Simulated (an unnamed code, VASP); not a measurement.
# AlP in two plane-wave programs, part 2 of 2

One calculation is typed for both programs; each brings its own data sets. How far apart do they land? The cell is taken from a series of runs on this material, whose earlier steps may have relaxed, scaled, displaced or heated it; both programs get it as it stands.

VASP 6.6.1 and the unnamed code.

So far: Set-up; VASP: zone-centre phonons, LDA, pair 1.

## Step 3: unnamed code: zone-centre phonons, LDA, pair 1

Level of this step: the unnamed code beside VASP: Kohn-Sham DFT, plane waves, LDA (unnamed code).

The unnamed code runs on its PAW soft_1 files.

The same cell, functional (in two slightly different forms) and mesh now go to the unnamed code, which takes its cutoff from its data sets.

The input, input.yaml:

```yaml
crystal:
  lattice:
    - [0.0, 2.6231854324, 2.6231854324]
    - [2.6231854324, 0.0, 2.6231854324]
    - [2.6231854324, 2.6231854324, 0.0]
  atoms:
    - { symbol: Al, position: [0.0, 0.0, 0.0] }
    - { symbol: P, position: [0.75, 0.75, 0.75] }
kpoints:
  mp_grid: { grid: [12, 12, 12] }
hamiltonian:
  xc: lda
  pseudopotentials: { kind: paw, paw: { folder: soft_1 }, xc_functional: pbe }
scf:
  occupations: { method: fixed }
output:
  eigenvalues: true
phonons:
  method: dfpt
  dielectric: true
  rigid_motions: translations
```

Run with:

```
$ dft run input.yaml --threads 4 --pin off --max-ram 10240MiB --backend cpu --events-out ev --progress --plain --runs-dir out
```

Numbers of over 12 decimals in the logs are rounded to 6 here.

Log:

```text
Engine: dft, aarch64-unknown-linux-gnu
Pseudopotentials: kind: paw
Pseudopotential: Al, paw, valence charge 3, recommended cutoff 420 eV (normal), soft_1/Al.paw
Pseudopotential: P, paw, valence charge 5, recommended cutoff 420 eV (normal), soft_1/P.paw
Functional definition: SPW92
  exchange = slater_x
  correlation = pw_c
Crystal: 2 atoms, lattice volume = 36.101 Å³
Basis set: ecut = 420 eV, 725 PW (Γ), exchange–correlation on 50×50×50 points (8 copies of the dense FFT grid, shifted against one another)
Bands: 8, of which v1, the nominal top of the filled ones, is band 4 counted from 1 (3 counted from 0)
Symmetry: 24 space group operations
k-points: 280 of 1728 (irreducible under 4 space group operations, time reversal used)
Non-local potential: Al, projectors of the file, l = 0: 2, l = 1: 2, l = 2: 1
Non-local potential: P, projectors of the file, l = 0: 2, l = 1: 2, l = 2: 1
PAW form: soft (Blöchl's): semilocal exchange-correlation on the pseudo side does not see the compensation charge
PAW frozen core: Al, regenerated for the run's functional, and the local potential with it (the file was generated under x = pbe(κ = 0.804, μ = 0.219515), c = pbe(β = 0.066725))
PAW frozen core: P, regenerated for the run's functional, and the local potential with it (the file was generated under x = pbe(κ = 0.804, μ = 0.219515), c = pbe(β = 0.066725))
PAW one-centre angular grid: Al, 110 points (default); XC on 64 Gauss nodes
PAW one-centre angular grid: P, 110 points (default); XC on 64 Gauss nodes
Initial density: superposition of atomic densities (chi_scale 0.1, normalization cell, long waves kept (reshape's long-wave potential 0.00 eV rms))
Initial wavefunctions: pseudopotential atomic-orbital guess
Functional: x = slater, c = lda
SCF iter   1: F=—  HF=-1240.372516 eV  |F-HF|=—  |Δ(HF+E_count)|=         —  Δρ=5.14e-2  dr2=1.19e0  ethr=3.10e-3  ⟨swp⟩=5.4  Hψ=16674  notcnv=0  defer=529
preconditioner: auto → none  [insulator: Δε(μ)=1.975 eV  Ē_g=10.773 eV  n_scr=8 (ndim 8)  ℏωp=17.5 eV  f_vac=0.000  ε∞_Penn≈3.6]
SCF iter   2: F=—  HF=-1239.944951 eV  |F-HF|=—  |Δ(HF+E_count)|=   4.28e-1  Δρ=1.94e-2  dr2=9.28e-2  ethr=3.10e-3  ⟨swp⟩=3.2  Hψ=6563  notcnv=0  defer=498
SCF iter   3: F=—  HF=-1239.909972 eV  |F-HF|=—  |Δ(HF+E_count)|=   3.50e-2  Δρ=5.78e-3  dr2=8.77e-3  ethr=1.16e-3  ⟨swp⟩=2.0  Hψ=2771  notcnv=0  defer=542
SCF iter   4: F=—  HF=-1239.906786 eV  |F-HF|=—  |Δ(HF+E_count)|=   3.19e-3  Δρ=6.02e-4  dr2=1.23e-4  ethr=1.10e-4  ⟨swp⟩=2.9  Hψ=3469  notcnv=0  defer=552
SCF iter   5: F=—  HF=-1239.906739 eV  |F-HF|=—  |Δ(HF+E_count)|=   4.72e-5  Δρ=5.81e-5  dr2=1.61e-6  ethr=1.54e-6  ⟨swp⟩=2.7  Hψ=3810  notcnv=0  defer=547
SCF iter   6: F=—  HF=-1239.906739 eV  |F-HF|=—  |Δ(HF+E_count)|=   7.02e-7  Δρ=1.53e-5  dr2=5.82e-8  ethr=2.02e-8  ⟨swp⟩=2.5  Hψ=3511  notcnv=0  defer=405
SCF iter   7: F=—  HF=-1239.906739 eV  |F-HF|=—  |Δ(HF+E_count)|=   1.10e-8  Δρ=2.04e-6  dr2=9.43e-10  ethr=7.28e-10  ⟨swp⟩=2.3  Hψ=3250  notcnv=0  defer=382
SCF iter   8: F=-1239.906739 eV  HF=-1239.906739 eV  |F-HF|=9.09e-13  |Δ(HF+E_count)|=  2.04e-10  Δρ=8.82e-8  dr2=3.04e-12  ethr=1.25e-12  ⟨swp⟩=9.4  Hψ=17571  notcnv=0
SCF 1 converged in 8 iterations: F = -1239.906739 eV  dr2 = 3.04e-12
  greatest PAW one-centre occupation: 0.774 electrons in one spin orbital (limit 2), on the P atom at site 1 (counted from 0), in its partial waves of l = 0
NSCF: frozen V_eff on 1 k-points
DFPT response loops at Γ: preconditioner auto → none (the input reference at scf.mixing.eps_inf says where Resta's filter doesn't serve); β = 0.50; Broyden in place of MSR1
── the response to a field inside a basis, on 12×12×12 k-points: an SCF that follows is theirs, and a resumed run solves both again ──
Bands: 5, of which v1, the nominal top of the filled ones, is band 4 counted from 1 (3 counted from 0)
k-points: 182 of 1728 (irreducible under 6 space group operations, time reversal used)
Initial density: handed on by an earlier stage of this run
Initial wavefunctions: pseudopotential atomic-orbital guess (no wavefunctions were taken with the density)
Eigensolver: Dense (182 Hₖ)
SCF iter   1: F=—  HF=-1239.906426 eV  |F-HF|=—  |Δ(HF+E_count)|=         —  Δρ=5.43e-5  dr2=1.41e-7  ethr=1.00e-1
preconditioner: auto → none  [insulator: Δε(μ)=1.306 eV  Ē_g=8.129 eV  n_scr=8 (ndim 8)  ℏωp=17.5 eV  f_vac=0.000  ε∞_Penn≈5.6]
SCF iter   2: F=-1239.906426 eV  HF=-1239.906426 eV  |F-HF|=5.37e-8  |Δ(HF+E_count)|=   1.58e-7  Δρ=2.74e-5  dr2=3.55e-8  ethr=1.76e-9
SCF 1 converged in 2 iterations: F = -1239.906426 eV  dr2 = 3.55e-8
DFPT response loops at Γ: mixed as the last ones told, above
SCF converged after 8 iterations
Free energy (F): -1239.906739 eV
Harris-Foulkes:  -1239.906739 eV  (|F-HF|=9.09e-13)
Internal energy: -1239.906739 eV  (E = F + TS)
E sigma→0 (E₀):  -1239.906739 eV
Fermi energy:    6.067865 eV
--- Per-component energies (eV) ---
  E_band       = 10.454709
  E_kinetic    = 96.205427
  E_local      = -71.094825  (includes V_loc(G=0)·N_el)
  E_nonlocal   = 45.757893
  E_hartree    = 22.726259
  E_xc         = -111.634131
  E_vxc        = -93.279086  (∫ρ·V_xc dr)
  E_paw        = -975.096292  (= ΣΔE_a)
  E_vpaw       = -12.587227  (= ΣTr[D̂ρ^β])
  E_aug_tail   = -0.000004  (compensation charges beyond the density's cutoff)
  E_ewald      = -246.944134
  E_core_change = 0.173068  (= ΣΔE_core)
  E_smearing   = -0.000000  (= −TS)
  E_closure    = 0.000000  (closes the sum)
  Σ components = -1239.906739   (vs F -1239.906739, Δ=0.00e0)
--- Band table (eV; the first three rows and the last of 280) ---
  k-point 0: bands = ["-6.1648", "6.0679", "6.0679", "6.0679", "10.2155", "10.7028", "10.7028", "10.7028"]
  k-point 1: bands = ["-6.0766", "5.4090", "5.9887", "5.9887", "10.3580", "10.8586", "10.8586", "11.0656"]
  k-point 2: bands = ["-5.8172", "4.0682", "5.7970", "5.7970", "10.0720", "11.1785", "11.1785", "12.3293"]
  k-point 279: bands = ["-3.2888", "0.7953", "2.3869", "2.8052", "10.3011", "12.1493", "12.4828", "12.7160"]
--- Phonons (Γ-DFPT): 2 representative perturbations + reference, on 280 of 1728 k-points (Σ response iterations 6) ---
  k mesh reduced under 4 symmetry operations, with k and −k counted as one. Each operation leaves every solved perturbation unchanged. A smaller set is not considered because the run solves the response to a homogeneous field
  ASR residual: 2.479e-5 → 0.000e0 eV/Å²; symmetrization residual: 1.115e-8 eV/Å²
  ASR residual per site (eV/Å²): 1.85e-5 2.48e-5
  Γ frequencies (cm⁻¹): 0.00 0.00 0.00 499.11 499.11 499.11
  ε∞ (high-frequency dielectric tensor):
        8.293130    -0.000000    -0.000000
       -0.000000     8.293130     0.000000
       -0.000000     0.000000     8.293130
  ε⁰ (static dielectric tensor: ions relaxed, cell fixed):
       10.056673    -0.000000    -0.000000
       -0.000000    10.056673     0.000000
       -0.000000     0.000000    10.056673
  ε⁰ − ε∞ (ionic part):
        1.763544     0.000000    -0.000000
        0.000000     1.763544     0.000000
       -0.000000     0.000000     1.763544
  softest optical mode at Γ: 499.11 cm⁻¹; the repairs (sum rule, projections) moved no ω² at Γ by more than (0.47 cm⁻¹)²
  Born effective charges Z* (e; rows j = field, columns β = displacement):
    site 0:
         2.15587    0.00000   -0.00000
         0.00000    2.15587    0.00000
        -0.00000    0.00000    2.15587
    site 1:
        -2.15587   -0.00000    0.00000
        -0.00000   -2.15587   -0.00000
         0.00000   -0.00000   -2.15587
  Z* charge neutrality: 5.066e-4 e pre-enforcement
  solved inside a basis spanned on kpoints, on 12×12×12 k-points, its susceptibility summed on 16×16×16: ε∞ is read to err by 2.4e-2, Z* by 7.3e-3 e (field_mesh: kpoints solves on kpoints); Z* is corrected for what the basis lacks
  optical modes at Γ without the LO–TO term, one row a degenerate level:
      ω (cm⁻¹)  modes    IR ((D/Å)²/amu)
        499.11      3            22.3080
  optical modes at Γ + LO–TO along q̂ = [1.0000, 0.0000, 0.0000]:
      ω (cm⁻¹)  modes    IR ((D/Å)²/amu)
        499.11      2            14.8720
        549.62      1             7.4360
  optical modes at Γ + LO–TO along q̂ = [0.0000, 1.0000, 0.0000]:
      ω (cm⁻¹)  modes    IR ((D/Å)²/amu)
        499.11      2            14.8720
        549.62      1             7.4360
  optical modes at Γ + LO–TO along q̂ = [0.0000, 0.0000, 1.0000]:
      ω (cm⁻¹)  modes    IR ((D/Å)²/amu)
        499.11      2            14.8720
        549.62      1             7.4360
```

It took 26 s on 4 threads of Arm Neoverse N1, shared host; peak memory 0.52 GiB.

## Step 4: Comparison

Known differences besides the potentials themselves: the two LDA forms differ slightly; fixed occupations in the unnamed code, narrow Gaussian smearing in VASP; VASP's response is taken on the typed mesh, the unnamed code refines its own for the field response alone; the cutoff is 420 eV in the unnamed code and 500 eV in VASP; VASP's log shows a relativistic correction to its local exchange, the unnamed code's none. Total energies have different zeros and are not compared.

The two programs side by side:

```tsv
quantity	unnamed code	VASP	difference
ε∞ xx	8.29	8.32	-0.38 %
ε∞ yy	8.29	8.32	-0.38 %
ε∞ zz	8.29	8.32	-0.38 %
Born charge of Al1 (mean of the diagonal) (e)	2.16	2.15	0.00
Born charge of P2 (mean of the diagonal) (e)	-2.16	-2.15	0.00
optical mode 1 to 3 (cm⁻¹)	499.1	499.9	-0.16 %
```

Modes are paired by rising frequency, not by their patterns, so a pair may set unlike modes beside each other; they are those without the splitting of longitudinal modes.

## Step 5: VASP: zone-centre phonons, LDA, pair 2

Second derivatives magnify differences that forces hide, and they need a tight electronic threshold. The cell compared in this pair holds 36.90 Å³, against 36.10 Å³ for the pair before.

The input, INCAR:

```
SYSTEM = AlP
PREC = Accurate
ENCUT = 500
EDIFF = 1E-08
NELM = 120
ISMEAR = 0
SIGMA = 0.01
LREAL = .FALSE.
ALGO = Normal
GGA = CA
NBANDS = 10
LORBIT = 11
LWAVE = .FALSE.
LCHARG = .FALSE.
ISIF = 2
IBRION = 8
LEPSILON = .TRUE.
LASPH = .TRUE.
GGA_COMPAT = .FALSE.
EFERMI = MIDGAP
KPAR = 2
```

The input, POSCAR:

```
AlP
1.0
    0.0000000000      2.6424742533      2.6424742533
    2.6424742533      0.0000000000      2.6424742533
    2.6424742533      2.6424742533      0.0000000000
Al P
1 1
Direct
    0.0000000000      0.0000000000      0.0000000000
    0.7500000000      0.7500000000      0.7500000000
```

The input, KPOINTS:

```
Automatic mesh
0
Gamma
12 12 12
0 0 0
```

Potentials, in the order of the species: Al and P (LDA family, release 64).

Run with:

```
$ mpirun -np 2 vasp_std
```

Log:

```text
[... set-up lines as in an earlier step ...]
 entering main loop
       N       E                     dE             d eps       ncg     rms          rms(c)
DAV:   1     0.100644308427E+02    0.10064E+02   -0.31634E+03  1464   0.596E+02
DAV:   2    -0.110324629383E+02   -0.21097E+02   -0.20249E+02  1860   0.918E+01
DAV:   3    -0.118048937249E+02   -0.77243E+00   -0.77100E+00  1814   0.177E+01
DAV:   4    -0.118104328943E+02   -0.55392E-02   -0.55387E-02  1786   0.178E+00
[...]
DAV:  11    -0.113285749230E+02   -0.21888E-05   -0.66190E-06  1666   0.144E-02    0.191E-02
DAV:  12    -0.113285745113E+02    0.41177E-06   -0.21933E-06  1558   0.644E-03    0.164E-03
DAV:  13    -0.113285745091E+02    0.22004E-08   -0.58386E-08  1660   0.155E-03
   1 F= -.11328575E+02 E0= -.11328575E+02  d E =0.000000E+00
 Linear response reoptimize wavefunctions to high precision
DAV:   1    -0.113285745077E+02    0.13972E-08   -0.32807E-09  1558   0.308E-04
DAV:   2    -0.113285745077E+02   -0.37744E-10   -0.40763E-11   830   0.474E-05
 Linear response G [H, r] |phi>, progress :
  Direction:   1
[...]
RMM:  10    -0.608245000117E-02    0.36712E-08    0.25143E-09  9499   0.305E-06    0.117E-06
 first order change of Fermi-energy   0.95365E+00
 force on displaced ion       1 direction 1 : -12.580   0.000   0.000
 Born effective charge ion    1 direction 1 :   2.161   0.000   0.000
 Linear response progress:
  Degree of freedom:   2/  2
       N       E                     dE             d eps       ncg     rms          rms(c)
RMM:   1    -0.505317667237E-01   -0.50532E-01    0.35292E-02 12909   0.148E+00
RMM:   2    -0.492995184595E-01    0.12322E-02   -0.12125E-03  8662   0.213E-01    0.123E-01
RMM:   3    -0.495717986335E-01   -0.27228E-03   -0.20168E-04  8895   0.632E-02    0.647E-02
RMM:   4    -0.500774431613E-01   -0.50564E-03   -0.12090E-04  8970   0.481E-02    0.158E-02
[...]
RMM:   8    -0.500867061417E-01    0.70246E-06   -0.87568E-08  9679   0.228E-04    0.257E-04
RMM:   9    -0.500862928772E-01    0.41326E-06   -0.33092E-09  9447   0.103E-04    0.458E-05
RMM:  10    -0.500862842721E-01    0.86051E-08    0.16745E-09 10038   0.208E-05    0.725E-06
 first order change of Fermi-energy  -0.95340E+00
 force on displaced ion       2 direction 1 : -12.582  -0.000  -0.000
 Born effective charge ion    2 direction 1 :  -2.164   0.000   0.000
 Born effective charges drift removed
 Linear response finished
```

From OUTCAR (step 5):

```text
  Total        2.0688313      2.0688313      2.0688313      0.0000000      0.0000000     -0.0000000
  in kB       89.8200666     89.8200666     89.8200666      0.0000000      0.0000000     -0.0000000
  external PRESSURE =      89.8200666 kB  Pullay stress =       0.0000000 kB

 POSITION                                       TOTAL-FORCE (eV/Angst)
 -----------------------------------------------------------------------------------
      0.00000      0.00000      0.00000         0.000000      0.000000      0.000000
      3.96371      3.96371      3.96371        -0.000000     -0.000000     -0.000000
 -----------------------------------------------------------------------------------
    total drift:                               -0.000000     -0.000000     -0.000000

 MACROSCOPIC STATIC DIELECTRIC TENSOR (including local field effects in DFT)
 ------------------------------------------------------
           8.313262    -0.000000    -0.000000
           0.000000     8.313262    -0.000000
           0.000000     0.000000     8.313262
 ------------------------------------------------------

 MACROSCOPIC STATIC DIELECTRIC TENSOR IONIC CONTRIBUTION
 ------------------------------------------------------
           1.824758     0.000000    -0.000000
           0.000000     1.824758    -0.000000
          -0.000000    -0.000000     1.824758
 ------------------------------------------------------

[... 1 part as in an earlier step ...]

[... 1 further part left out ...]
```

## Step 6: unnamed code: zone-centre phonons, LDA, pair 2

The same cell, functional (in two slightly different forms) and mesh now go to the unnamed code, which takes its cutoff from its data sets.

The cell is taken from a series of runs on this material, whose earlier steps may have relaxed, scaled, displaced or heated it; both programs get it as it stands.

input.yaml, the sections that differ from step 3:

```yaml
crystal:
  lattice:
    - [0.0, 2.6424742533, 2.6424742533]
    - [2.6424742533, 0.0, 2.6424742533]
    - [2.6424742533, 2.6424742533, 0.0]
  atoms:
    - { symbol: Al, position: [0.0, 0.0, 0.0] }
    - { symbol: P, position: [0.75, 0.75, 0.75] }
# kpoints, hamiltonian, scf, output, phonons: as in step 3
```

Run with:

```
$ dft run input.yaml --threads 4 --pin off --max-ram 10240MiB --backend cpu --events-out ev --progress --plain --runs-dir out
```

Log:

```text
[...]
Crystal: 2 atoms, lattice volume = 36.903 Å³
Basis set: ecut = 420 eV, 725 PW (Γ), exchange–correlation on 50×50×50 points (8 copies of the dense FFT grid, shifted against one another)
Bands: 8, of which v1, the nominal top of the filled ones, is band 4 counted from 1 (3 counted from 0)
Symmetry: 24 space group operations
k-points: 280 of 1728 (irreducible under 4 space group operations, time reversal used)
[...]
optical modes at Γ + LO–TO along q̂ = [1.0000, 0.0000, 0.0000]:
      ω (cm⁻¹)  modes    IR ((D/Å)²/amu)
[...]
optical modes at Γ + LO–TO along q̂ = [0.0000, 1.0000, 0.0000]:
      ω (cm⁻¹)  modes    IR ((D/Å)²/amu)
        486.33      2            15.0442
        537.58      1             7.5221
  optical modes at Γ + LO–TO along q̂ = [0.0000, 0.0000, 1.0000]:
      ω (cm⁻¹)  modes    IR ((D/Å)²/amu)
        486.33      2            15.0442
        537.58      1             7.5221
[key lines of the parts left out:]
SCF converged after 8 iterations
Free energy (F): -1239.958290 eV
Fermi energy:    5.834576 eV
```

The job ended after 27 s (4 threads of Arm Neoverse N1, shared host; peak memory 0.53 GiB).

## Step 7: Side by side

Compared:

```tsv
quantity	unnamed code	VASP	difference
ε∞ xx	8.28	8.31	-0.35 %
ε∞ yy	8.28	8.31	-0.35 %
ε∞ zz	8.28	8.31	-0.35 %
Born charge of Al1 (mean of the diagonal) (e)	2.17	2.16	0.00
Born charge of P2 (mean of the diagonal) (e)	-2.17	-2.16	0.00
optical mode 1 to 3 (cm⁻¹)	486.3	487.1	-0.16 %
```

Modes are paired by rising frequency, not by their patterns, so a pair may set unlike modes beside each other; they are those without the splitting of longitudinal modes.

## Step 8: Outcome

| Property | Result |
| --- | --- |
| r.m.s. difference of the optical zone-centre modes, each program's sorted by frequency (zone-centre phonons, LDA, pair 1) | 0.82 cm⁻¹ |
| r.m.s. difference of the optical zone-centre modes, each program's sorted by frequency (zone-centre phonons, LDA, pair 2) | 0.76 cm⁻¹ |

In words: The r.m.s. difference of the optical zone-centre modes, each program's sorted by frequency is 0.82 cm⁻¹ (zone-centre phonons, LDA, pair 1). Such differences can come from data sets, numerical settings and the points named under the comparisons, not from the functional's error against experiment.

[Lines on the potential files, build, host, timing and source positions are cut from VASP's logs without a mark.]

[Logs are printed without paths, hosts, clocks, repeated set-up lines and the standing remarks that a program may print on its own settings, such as how far it seeks lower states.]

[Hosts, paths, dates, database ids (printed as entryN), source tags and the programs' standing remarks are cut or masked in the printed files.]

[VASP runs that did not converge can be left out without a line of their own.]
